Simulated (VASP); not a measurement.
Set up this calculation in VASP 6.6.1, as the native input.

| Quantity | Value |
| --- | --- |
| Task | single point |
| Functional | PBEsol |
| Potentials or basis | VASP PAW PBE potentials, release 64 (Sr_sv, Al) |
| Cutoff | 400 eV |
| k mesh | 2 × 2 × 2 |
| Occupations | gaussian, width 0.05 eV |
| Spin | no spin polarisation |
| Dipole correction | no |
| Further INCAR settings | ALGO = Normal; EDIFF = 1e-06; NBANDS = 25 |

The structure of SrAl2 lies in POSCAR:

```
SrAl2
1.0
    0.0000000000      4.1287470000      4.1287470000
    4.1287470000      0.0000000000      4.1287470000
    4.1287470000      4.1287470000      0.0000000000
Sr Al
2 4
Direct
    0.4918051409      0.4928686597      0.5101024597
    0.7586469939      0.7537907990      0.7449595483
    0.1150353848      0.1303017598      0.1136807366
    0.6186855237      0.1282863784      0.1101571494
    0.1317752093      0.6294492009      0.1362567142
    0.1330357612      0.1228106251      0.6234668775
```

The input as run:

INCAR

```
ALGO     = Normal         # electronic algorithm
EDIFF    = 1E-6           # SCF threshold, eV
ENCUT    = 400            # plane-wave cutoff, eV
GGA      = PS             # functional
GGA_COMPAT= False        
ISIF     = 2              # what is computed and relaxed
ISMEAR   = 0              # smearing method
LASPH    = True           # aspherical terms in the spheres
LCHARG   = True           # write CHGCAR
LELF     = True           # ELF
LREAL    = False          # projectors in reciprocal space
LVHAR    = True         
LWAVE    = False          # write WAVECAR
NBANDS   = 25             # bands
NELM     = 120            # most SCF steps
PREC     = Accurate       # precision mode
SIGMA    = 0.05           # smearing width, eV
```

KPOINTS

```
k-points
0
Gamma
  2 2 2
```

Potentials or basis: VASP PAW PBE potentials, release 64 (Sr_sv, Al).

Command:

```bash
$ cat potpaw_PBE.64/Sr_sv/POTCAR potpaw_PBE.64/Al/POTCAR > POTCAR
$ mpirun -np 1 vasp_std > vasp.out
```

It gave:

```
Pressure               : -0.9 GPa
Largest force          : 0.415 eV/Å
Band gap on the k mesh : zero (bands 16 and 17 overlap by 2.12 eV)
```

Caveat: the k points lie up to 0.66 Å⁻¹ apart, too coarse for converged energies and pressures of a metal; the PAW data sets were made with another functional, which shifts forces and pressure a little.

Wall time 22 s on 1 thread of AMD EPYC 7R13 Processor (Zen 3), with other jobs on the host, peak memory 0.2 GiB.
